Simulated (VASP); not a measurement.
# Cu2O (Cuprite): cell size against the level of theory

How close do the usual functionals, with and without dispersion, come to the cell of Cu2O (Cuprite)? The levels: LDA, PBEsol, PBE, r2SCAN, PBE + D3(BJ), r2SCAN + rVV10, PBE + TS and optB86b-vdW. The start is a cell from a database of measured crystal structures.

Method: LDA; plane waves and PAW (Cu, O), in the first sound run; inputs show where later runs differ, in VASP 6.6.1.

**What experiment says.**

For Cu2O, cuprite, simple cubic (powder, 293 K), “Phonons, Nature of Bonding and Their Relation to Anomalous Thermal Expansion Behavior of M2O (M=Au, Ag, Cu)” (2013, arxiv:1311.4701) quotes earlier work: lattice constant a (cubic lattice parameter) 4.268 Å [room-temperature value, includes thermal expansion effects].

The database entry behind the starting cell differs from later determinations by our own check (0.1 to 0.3 % short, probably kX units), so it need not match the best structure at ambient conditions.

### Step 1. Starting point

Before any relaxation, the start is as follows. The structure is cubic, space group Pn-3m (No. 224). Conventional cell: a = 4.260 Å, b = 4.260 Å, c = 4.260 Å, α = 90.00°, β = 90.00°, γ = 90.00°. Cu has 2 O at 1.84 Å nearest. Nearest to O lie 4 Cu at 1.84 Å. Farther neighbours and most contacts between anions are not listed.

### Step 2. Relaxation with LDA

The start need not lie at this functional's minimum. ISIF = 3 frees volume, shape and positions, and EDIFFG sets the threshold on forces and stress at which the search stops. LDA, the lowest rung, knows the local density alone.

INCAR

```
SYSTEM = Cu2O
PREC = Accurate
ENCUT = 560
EDIFF = 1E-06
NELM = 100
ISMEAR = -1
SIGMA = 0.05
LREAL = .FALSE.
ALGO = Normal
GGA = CA
NBANDS = 34
LASPH = .TRUE.
LORBIT = 11
LWAVE = .FALSE.
LCHARG = .FALSE.
KPAR = 4
IBRION = 2
NSW = 60
ISIF = 3
EDIFFG = -0.01
```

POSCAR

```
Cu2O
1.0
    4.2600000000      0.0000000000      0.0000000000
    0.0000000000      4.2600000000      0.0000000000
    0.0000000000      0.0000000000      4.2600000000
Cu O
4 2
Direct
    0.2500000000      0.2500000000      0.2500000000
    0.2500000000      0.7500000000      0.7500000000
    0.7500000000      0.7500000000      0.2500000000
    0.7500000000      0.2500000000      0.7500000000
    0.0000000000      0.0000000000      0.0000000000
    0.5000000000      0.5000000000      0.5000000000
```

KPOINTS

```
Automatic mesh
0
Gamma
5 5 5
0 0 0
```

PAW data sets: Cu and O (PBE family, release 64).

Started as:

```bash
> mpirun -np 4 vasp_std
```

Numbers of over 12 decimals in the logs are rounded to 6 here.

What it wrote:

```text
[banner, memory and clock lines left out]
running    4 mpi-ranks, on    1 nodes
 distrk:  each k-point on    1 cores,    4 groups
 distr:  one band on    1 cores,    1 groups

 POSCAR found type information on POSCAR CuO
 POSCAR found :  2 types and       6 ions
|                                                                             |
|               ----> ADVICE to this user running VASP <----                  |
|                                                                             |
|     You enforced a specific xc type in the INCAR file but a different       |
|     [... a line on the potential file left out ...]
|     I HOPE YOU KNOW WHAT YOU ARE DOING!                                     |
|                                                                             |

 LDA part: xc-table for (Slater(with rela. corr.)+CA(PZ))
 , standard interpolation
 POSCAR, INCAR and KPOINTS ok, starting setup
 FFT: planning ... GRIDC
 FFT: planning ... GRID_SOFT
 FFT: planning ... GRID
 WAVECAR not read
 entering main loop
       N       E                     dE             d eps       ncg     rms          rms(c)
DAV:   1     0.538438764929E+03    0.53844E+03   -0.26734E+04   680   0.277E+03
DAV:   2     0.587768305211E+02   -0.47966E+03   -0.46557E+03   680   0.487E+02
DAV:   3    -0.324997132295E+02   -0.91277E+02   -0.87645E+02   968   0.234E+02
DAV:   4    -0.391239776382E+02   -0.66243E+01   -0.65308E+01  1056   0.691E+01
DAV:   5    -0.392217031565E+02   -0.97726E-01   -0.96801E-01  1002   0.982E+00    0.199E+01
DAV:   6    -0.369730944721E+02    0.22486E+01   -0.77008E+01   866   0.168E+02    0.140E+01
DAV:   7    -0.325563650590E+02    0.44167E+01   -0.17771E+01   868   0.106E+02    0.333E+00
DAV:   8    -0.326710167542E+02   -0.11465E+00   -0.24826E+00   950   0.106E+01    0.152E+00
DAV:   9    -0.326401910543E+02    0.30826E-01   -0.17767E-01   902   0.559E+00    0.104E+00
DAV:  10    -0.326227125237E+02    0.17479E-01   -0.94114E-02   956   0.579E+00    0.264E-01
DAV:  11    -0.326214121332E+02    0.13004E-02   -0.72286E-03  1038   0.107E+00    0.443E-02
DAV:  12    -0.326214272994E+02   -0.15166E-04   -0.68127E-04   862   0.268E-01    0.270E-02
DAV:  13    -0.326214232232E+02    0.40762E-05   -0.14338E-04   800   0.231E-01    0.137E-02
DAV:  14    -0.326214201210E+02    0.31022E-05   -0.20640E-05   902   0.103E-01    0.228E-03
DAV:  15    -0.326214200776E+02    0.43439E-07   -0.86828E-07   434   0.176E-02
   1 F= -.32621420E+02 E0= -.32621368E+02  d E =-.326214E+02
 curvature:   0.00 expect dE= 0.000E+00 dE for cont linesearch  0.000E+00
 trial: gam= 0.00000 g(F)=  0.904E-56 g(S)=  0.286E+00 ort = 0.000E+00 (trialstep = 0.100E+01)
 search vector abs. value=  0.286E+00
 bond charge predicted
       N       E                     dE             d eps       ncg     rms          rms(c)
DAV:   1    -0.409126721027E+02   -0.82913E+01   -0.12022E+02   810   0.171E+02    0.246E+01
DAV:   2    -0.372823462987E+02    0.36303E+01   -0.91623E+01   786   0.190E+02    0.123E+01
DAV:   3    -0.327644752958E+02    0.45179E+01   -0.17222E+01   706   0.107E+02    0.270E+00
DAV:   4    -0.327865549847E+02   -0.22080E-01   -0.18638E+00  1026   0.113E+01    0.243E+00
DAV:   5    -0.328236286149E+02   -0.37074E-01   -0.11028E+00  1028   0.214E+01    0.227E+00
DAV:   6    -0.326955344167E+02    0.12809E+00   -0.37885E-01   914   0.126E+01    0.718E-01
DAV:   7    -0.326904832414E+02    0.50512E-02   -0.70339E-02   958   0.192E+00    0.120E-01
DAV:   8    -0.326906091069E+02   -0.12587E-03   -0.41515E-03  1044   0.647E-01    0.661E-02
DAV:   9    -0.326905631772E+02    0.45930E-04   -0.24151E-04   910   0.177E-01    0.386E-02
DAV:  10    -0.326905464183E+02    0.16759E-04   -0.66583E-05   958   0.547E-02    0.155E-02
DAV:  11    -0.326905427685E+02    0.36497E-05   -0.12559E-05   896   0.411E-02    0.371E-03
DAV:  12    -0.326905427257E+02    0.42853E-07   -0.21651E-06   494   0.129E-02
   2 F= -.32690543E+02 E0= -.32690535E+02  d E =-.691226E-01
 trial-energy change:   -0.069123  1 .order   -0.060861   -0.285937    0.164216
 step:   0.6599(harm=  0.6352)  dis= 0.00000  next Energy=   -32.718142 (dE=-0.967E-01)
 bond charge predicted
       N       E                     dE             d eps       ncg     rms          rms(c)
DAV:   1    -0.335887063265E+02   -0.89816E+00   -0.14253E+01   778   0.656E+01    0.740E+00
DAV:   2    -0.329918934033E+02    0.59681E+00   -0.75518E+00   794   0.524E+01    0.293E+00
DAV:   3    -0.327507192438E+02    0.24117E+00   -0.13452E+00   820   0.251E+01    0.133E+00
DAV:   4    -0.327282036203E+02    0.22516E-01   -0.30610E-02  1002   0.362E+00    0.672E-01
DAV:   5    -0.327194045159E+02    0.87991E-02   -0.13634E-02  1144   0.241E+00    0.202E-01
DAV:   6    -0.327186381602E+02    0.76636E-03   -0.42788E-03  1048   0.805E-01    0.397E-02
DAV:   7    -0.327186629613E+02   -0.24801E-04   -0.38743E-04   890   0.138E-01    0.208E-02
DAV:   8    -0.327186624784E+02    0.48298E-06   -0.16991E-05   866   0.549E-02    0.542E-03
DAV:   9    -0.327186624477E+02    0.30612E-07   -0.75151E-07   378   0.157E-02
   3 F= -.32718662E+02 E0= -.32718647E+02  d E =-.972424E-01
 curvature:  -0.32 expect dE=-0.696E-05 dE for cont linesearch -0.696E-05
 trial: gam=-0.00870 g(F)=  0.194E-55 g(S)=  0.220E-04 ort = 0.251E-02 (trialstep = 0.932E+00)
 search vector abs. value=  0.180E-08
 reached required accuracy - stopping structural energy minimisation
```

Wall time 11 s (4 MPI ranks of Intel Xeon 6975P-C (Granite Rapids), shared host); peak memory 0.7 GiB; 42 s of CPU time.

The logs omit lines about the potential files and the build; timing stands in the text.

Parts of OUTCAR (step 2):

```text
ion  position               nearest neighbor table
   1  0.250  0.250  0.250-   5 1.84   6 1.84
   2  0.250  0.750  0.750-   5 1.84   6 1.84
   3  0.750  0.750  0.250-   5 1.84   6 1.84
   4  0.750  0.250  0.750-   5 1.84   6 1.84
   5  0.000  0.000  0.000-   1 1.84   2 1.84   3 1.84   4 1.84
   6  0.500  0.500  0.500-   1 1.84   2 1.84   3 1.84   4 1.84

  LATTYP: Found a simple cubic cell.
 ALAT       =     4.2600000000

 Subroutine GETGRP returns: Found 48 space group operations
 (whereof 24 operations were pure point group operations)

The static configuration has the point symmetry T_d .
 The point group associated with its full space group is O_h .

 Found     10 irreducible k-points:

   k-points           NKPTS =     10   k-points in BZ     NKDIM =     10   number of bands    NBANDS=     34

   dimension x,y,z NGX =    36 NGY =   36 NGZ =   36
   dimension x,y,z NGXF=    72 NGYF=   72 NGZF=   72

   ENCUT  =  560.0 eV  41.16 Ry    6.42 a.u.   8.22  8.22  8.22*2*pi/ulx,y,z

   NELECT =      56.0000    total number of electrons

 k-points in reciprocal lattice and weights: Automatic mesh
   0.00000000  0.00000000  0.00000000       0.008
   0.20000000  0.00000000  0.00000000       0.048
   0.40000000  0.00000000  0.00000000       0.048
   0.20000000  0.20000000  0.00000000       0.096
   0.40000000  0.20000000  0.00000000       0.192
   0.40000000  0.40000000  0.00000000       0.096
   0.20000000  0.20000000  0.20000000       0.064
   0.40000000  0.20000000  0.20000000       0.192
   0.40000000  0.40000000  0.20000000       0.192
   0.40000000  0.40000000  0.40000000       0.064

 average (electrostatic) potential at core
       1 -65.3305       2 -65.3305       3 -65.3305       4 -65.3305       5 -71.5475
       6 -71.5475

 E-fermi :   5.3531

 k-point     1 :       0.0000    0.0000    0.0000
  band No.  band energies     occupation
    ...
     24       3.2694      2.00000
     25       3.2694      2.00000
     26       4.9727      1.99901
     27       4.9727      1.99901
     28       4.9727      1.99901
     29       5.6578      0.00451
     30       6.0033      0.00000
     31       6.0033      0.00000
     32      13.2019      0.00000
     33      13.2019      0.00000
    ...

 k-point     2 :       0.2000    0.0000    0.0000
  band No.  band energies     occupation
    ...
     24       3.2458      2.00000
     25       3.2458      2.00000
     26       3.7606      2.00000
     27       4.8643      1.99989
     28       4.8643      1.99989
     29       6.0065      0.00000
     30       6.6647      0.00000
     31       7.3032      0.00000
     32      12.6252      0.00000
     33      12.6498      0.00000
    ...

 k-point     3 :       0.4000    0.0000    0.0000
  band No.  band energies     occupation
    ...
     24       3.1490      2.00000
     25       3.5884      2.00000
     26       3.5884      2.00000
     27       4.5997      2.00000
     28       4.5997      2.00000
     29       6.8943      0.00000
     30       7.7430      0.00000
     31       8.2021      0.00000
     32      10.2522      0.00000
     33      12.6757      0.00000
    ...

  Total       -0.0302162     -0.0302162     -0.0302162      0.0000000     -0.0000000      0.0000000
  in kB       -0.6618248     -0.6618248     -0.6618248      0.0000000     -0.0000000      0.0000000
  external PRESSURE =      -0.6618248 kB  Pullay stress =       0.0000000 kB

  energy-cutoff  :      560.00
  volume of cell :       73.15
      direct lattice vectors                 reciprocal lattice vectors
     4.182176292 -0.000000000  0.000000000     0.239109959 -0.000000000  0.000000000
     0.000000000  4.182176292 -0.000000000     0.000000000  0.239109959 -0.000000000
    -0.000000000  0.000000000  4.182176292    -0.000000000  0.000000000  0.239109959

 POSITION                                       TOTAL-FORCE (eV/Angst)
 -----------------------------------------------------------------------------------
      1.04554      1.04554      1.04554         0.000000     -0.000000      0.000000
      1.04554      3.13663      3.13663        -0.000000     -0.000000     -0.000000
      3.13663      3.13663      1.04554        -0.000000      0.000000      0.000000
      3.13663      1.04554      3.13663         0.000000      0.000000      0.000000
      0.00000      0.00000     -0.00000         0.000000     -0.000000     -0.000000
      2.09109      2.09109      2.09109         0.000000     -0.000000     -0.000000
 -----------------------------------------------------------------------------------
    total drift:                                0.000000      0.000000      0.000000

  FREE ENERGIE OF THE ION-ELECTRON SYSTEM (eV)
  ---------------------------------------------------
  free  energy   TOTEN  =       -32.7186624477 eV

  energy  without entropy=      -32.7186322863  energy(sigma->0) =      -32.71864737

 reached required accuracy - stopping structural energy minimisation

 total charge
# of ion       s       p       d       tot
------------------------------------------
    1        0.456   0.372   9.240  10.067
    2        0.456   0.372   9.240  10.067
    3        0.456   0.372   9.240  10.067
    4        0.456   0.372   9.240  10.067
    5        1.526   3.496   0.000   5.023
    6        1.526   3.496   0.000   5.023
--------------------------------------------------
tot          4.876   8.481  36.958  50.316

[... 3 further parts left out ...]
```

The gap is read on the k-mesh alone, so it is an upper bound where the band edges lie off the mesh. The PAW data sets were made with PBE, though LDA sets exist; this is a small mismatch. The run keeps the 48 symmetry operations of its start, so it cannot find a distortion of lower symmetry.

Relaxation path:

```
step  energy less that of the first step (eV)  largest force (eV/Å)  pressure (GPa)  volume (Å³)
   1                                   0.0000                0.0000           -7.14        77.31
   2                                  -0.0691                0.0000            4.46        71.06
   3                                  -0.0972                0.0000           -0.07        73.15
```

```
conventional cell, symmetrised  before  after  change
                         a (Å)   4.260  4.182  -1.8 %
                         b (Å)   4.260  4.182  -1.8 %
                         c (Å)   4.260  4.182  -1.8 %
              volume (Å³/atom)   12.88  12.19  -5.4 %
```

The relaxed structure:

```xyz
6
Lattice="4.1822 0.0000 0.0000 0.0000 4.1822 0.0000 0.0000 0.0000 4.1822" Properties=species:S:1:pos:R:3 pbc="T T T"
Cu    1.0455    1.0455    1.0455
Cu    1.0455    3.1366    3.1366
Cu    3.1366    3.1366    1.0455
Cu    3.1366    1.0455    3.1366
O     0.0000    0.0000    0.0000
O     2.0911    2.0911    2.0911
```

A gap read on the k-mesh alone can miss the band edges.

This step gave:

| Property | Result |
| --- | --- |
| electrons | 56 |
| bands | 34 |
| irreducible k-points | 10 |
| symmetry operations | 48 |
| free energy (TOTEN) | -32.72 eV |
| Fermi energy | 5.353 eV |
| pressure | -0.06618 GPa |
| metallic | no |
| valence top at k | 0, 0, 0 |
| conduction bottom at k | 0, 0, 0 |
| least direct gap at k | 0, 0, 0 |
| SCF cycles over all ionic steps | 36 |
| gap on the k-mesh | 0.6851 eV |
| least direct gap on the k-mesh | 0.6851 eV |

It ends with forces that vanish by symmetry and a pressure of -0.07 GPa. The volume lies -5.4 % from that of the database's start, which holds the thermal and zero-point expansion of its experiment. LDA is known to overbind. The conventional cell has a = 4.182 Å.

[end of part 1 of 3]

[Lines on the potential files, build, host, timing and source positions are cut from VASP's logs without a mark.]

[Logs are printed without paths, hosts, clocks, repeated set-up lines and the standing remarks that a program may print on its own settings, such as how far it seeks lower states.]

[Hosts, paths, dates, database ids (printed as entryN), source tags and the programs' standing remarks are cut or masked in the printed files.]

[A measured line is paired with the nearest computed mode of its activity, which favours agreement.]

[In band tables of VASP the shares of atoms and orbitals are scaled to a sum of 1 inside the atoms' spheres.]
